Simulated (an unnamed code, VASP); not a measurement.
# Ti5As3 (Pnma): VASP beside the unnamed code, part 2 of 2

Aim: how closely do two programs agree when they are given the same cell, functional and k mesh? Of the first pair: The structure shown is the start of the unnamed-code relaxation below; VASP solves that cell, so the two are compared at the walk's first step.

VASP 6.6.1 and the unnamed code.

So far. Step 3 (VASP: single point, PBEsol, start cell, pair 1): The run ends at a pressure of -4.06 GPa, with forces up to 0.053 eV/Å.

## (5) the unnamed code: relaxation, PBEsol

This run makes the geometry at which the two programs are then compared. The cell compared in this pair holds 497.60 Å³, against 512.46 Å³ for the pair before.

The structure compared here is the end of the unnamed-code relaxation.

This is the run of step 2 again, met here at its other cell.

## (6) VASP: single point, PBEsol, relaxed cell, pair 2

The same cell, functional, mesh and smearing now go to VASP, with its own data sets.

Input file INCAR:

```
SYSTEM = Ti5As3
PREC = Accurate
ENCUT = 500
EDIFF = 1E-06
NELM = 120
ISMEAR = -1
SIGMA = 0.05
LREAL = Auto
ALGO = Normal
GGA = PS
NBANDS = 176
LASPH = .TRUE.
LORBIT = 11
LWAVE = .FALSE.
LCHARG = .FALSE.
ISIF = 2
GGA_COMPAT = .FALSE.
KPAR = 4
```

Input file POSCAR:

```
Ti5As3
1.0
    9.7020841628      0.0000000000      0.0000000000
    0.0000000000      7.6980420745      0.0000000000
    0.0000000000      0.0000000000      6.6624394163
Ti As
20 12
Direct
    0.0602504674      0.0523414608      0.8025017736
    0.5602504674      0.4476585392      0.6974982264
    0.9397495326      0.5523414608      0.1974982264
    0.4397495326      0.9476585392      0.3025017736
    0.9397495326      0.9476585392      0.1974982264
    0.4397495326      0.5523414608      0.3025017736
    0.0602504674      0.4476585392      0.8025017736
    0.5602504674      0.0523414608      0.6974982264
    0.2307828571      0.2500000000      0.1721240722
    0.7307828571      0.2500000000      0.3278759278
    0.7692171429      0.7500000000      0.8278759278
    0.2692171429      0.7500000000      0.6721240722
    0.0023358302      0.2500000000      0.4722681141
    0.5023358302      0.2500000000      0.0277318859
    0.9976641698      0.7500000000      0.5277318859
    0.4976641698      0.7500000000      0.9722681141
    0.2897791060      0.2500000000      0.6602624565
    0.7897791060      0.2500000000      0.8397375435
    0.7102208940      0.7500000000      0.3397375435
    0.2102208940      0.7500000000      0.1602624565
    0.4795871169      0.2500000000      0.4140110011
    0.9795871169      0.2500000000      0.0859889989
    0.5204128831      0.7500000000      0.5859889989
    0.0204128831      0.7500000000      0.9140110011
    0.3248199634      0.0093013652      0.9298397614
    0.8248199634      0.4906986348      0.5701602386
    0.6751800366      0.5093013652      0.0701602386
    0.1751800366      0.9906986348      0.4298397614
    0.6751800366      0.9906986348      0.0701602386
    0.1751800366      0.5093013652      0.4298397614
    0.3248199634      0.4906986348      0.9298397614
    0.8248199634      0.0093013652      0.5701602386
```

Input file KPOINTS:

```
Automatic mesh
0
Gamma
4 5 6
0 0 0
```

Potentials, in the order of the species: Ti_sv and As (PBE family, release 64).

Run with:

```sh
$ mpirun -np 4 vasp_std
```

The program printed:

```text
[banner, memory and clock lines left out]
running    4 mpi-ranks, on    1 nodes
[...]
[... a notice as in an earlier step ...]

 LDA part: xc-table for (Slater+PW92), standard interpolation
 POSCAR, INCAR and KPOINTS ok, starting setup
[...]
entering main loop
       N       E                     dE             d eps       ncg     rms          rms(c)
DAV:   1     0.442084167638E+04    0.44208E+04   -0.13748E+05 12696   0.196E+03
DAV:   2     0.450314499128E+03   -0.39705E+04   -0.38867E+04 12672   0.641E+02
DAV:   3    -0.189612101005E+03   -0.63993E+03   -0.61798E+03 18040   0.219E+02
DAV:   4    -0.281061684627E+03   -0.91450E+02   -0.90110E+02 18736   0.717E+01
[...]
DAV:  16    -0.258773763972E+03    0.26852E-05   -0.17540E-04 19240   0.462E-02    0.174E-02
DAV:  17    -0.258773764456E+03   -0.48462E-06   -0.26492E-05 17800   0.231E-02    0.580E-03
DAV:  18    -0.258773763668E+03    0.78812E-06   -0.54199E-06 11768   0.955E-03
   1 F= -.25877376E+03 E0= -.25867546E+03  d E =-.196597E+00
```

OUTCAR, selected parts (step 6):

```text
  Total        0.9325976      1.0701634      1.0102016      0.0000000     -0.0000000      0.0000000
  in kB        3.0027991      3.4457367      3.2526702      0.0000000     -0.0000000      0.0000000
  external PRESSURE =       3.2337354 kB  Pullay stress =       0.0000000 kB

 POSITION                                       TOTAL-FORCE (eV/Angst)
 -----------------------------------------------------------------------------------
      0.58456      0.40293      5.34662         0.041749     -0.000754     -0.010640
      5.43560      3.44609      4.64704         0.041749      0.000754      0.010640
      9.11753      4.25195      1.31582        -0.041749     -0.000754      0.010640
      4.26649      7.29512      2.01540        -0.041749      0.000754     -0.010640
      9.11753      7.29512      1.31582        -0.041749      0.000754      0.010640
      4.26649      4.25195      2.01540        -0.041749     -0.000754     -0.010640
      0.58456      3.44609      5.34662         0.041749      0.000754     -0.010640
      5.43560      0.40293      4.64704         0.041749     -0.000754      0.010640
      2.23907      1.92451      1.14677         0.020704     -0.000000      0.016848
      7.09012      1.92451      2.18445         0.020704      0.000000     -0.016848
      7.46301      5.77353      5.51567        -0.020704      0.000000     -0.016848
      2.61197      5.77353      4.47799        -0.020704     -0.000000      0.016848
      0.02266      1.92451      3.14646        -0.016266     -0.000000     -0.001450
      4.87370      1.92451      0.18476        -0.016266     -0.000000      0.001450
[...]
-----------------------------------------------------------------------------------
    total drift:                                0.000000      0.000000     -0.000000

  FREE ENERGIE OF THE ION-ELECTRON SYSTEM (eV)
  ---------------------------------------------------
  free  energy   TOTEN  =      -258.7737636680 eV

  energy  without entropy=     -258.5771662274  energy(sigma->0) =     -258.67546495

[... 1 part as in an earlier step ...]

[... 2 further parts left out ...]
[key lines of the parts left out:]
E-fermi :   9.3184
```

The run ends at a pressure of 0.32 GPa, with forces up to 0.043 eV/Å.

## (7) Side by side

What differs besides the data sets and the points named for the pairs above, as far as they apply: the data sets hold 420 valence electrons in the unnamed code (on its default PAW (the set named soft_2) files) and 300 in VASP; the cutoff is 420 eV in the unnamed code and 500 eV in VASP (PREC = Accurate, projectors in real space); the unnamed code's pressure holds a Pulay correction, VASP's none. Total energies have different zeros and are not compared.

Both answers:

```tsv
quantity	unnamed code	VASP	difference
pressure (GPa)	0.01	0.32	-0.32
```

The largest component of a force difference here is 41 meV/Å.

## (8) What came out

```
r.m.s. force difference (single point, PBEsol, start cell, pair 1)   : 8.1 meV/Å
r.m.s. force difference (single point, PBEsol, relaxed cell, pair 2) : 16 meV/Å
```

**Reading.** The r.m.s. force difference is 16 meV/Å (single point, PBEsol, relaxed cell, pair 2), beyond the 12 meV/Å picked in this series as the mark of a large difference. The data sets hold unlike numbers of valence electrons (420 in the unnamed code and 300 in VASP), so part of the differences may come from the potentials. What causes the difference of the single point, PBEsol, relaxed cell, pair 2 pair stays open here. Such differences can come from data sets, numerical settings and the points named under the comparisons, not from the functional's error against experiment.

[Lines on the potential files, build, host, timing and source positions are cut from VASP's logs without a mark.]

[Logs are printed without paths, hosts, clocks, repeated set-up lines and the standing remarks that a program may print on its own settings, such as how far it seeks lower states.]

[Hosts, paths, dates, database ids (printed as entryN), source tags and the programs' standing remarks are cut or masked in the printed files.]

[VASP runs that did not converge can be left out without a line of their own.]
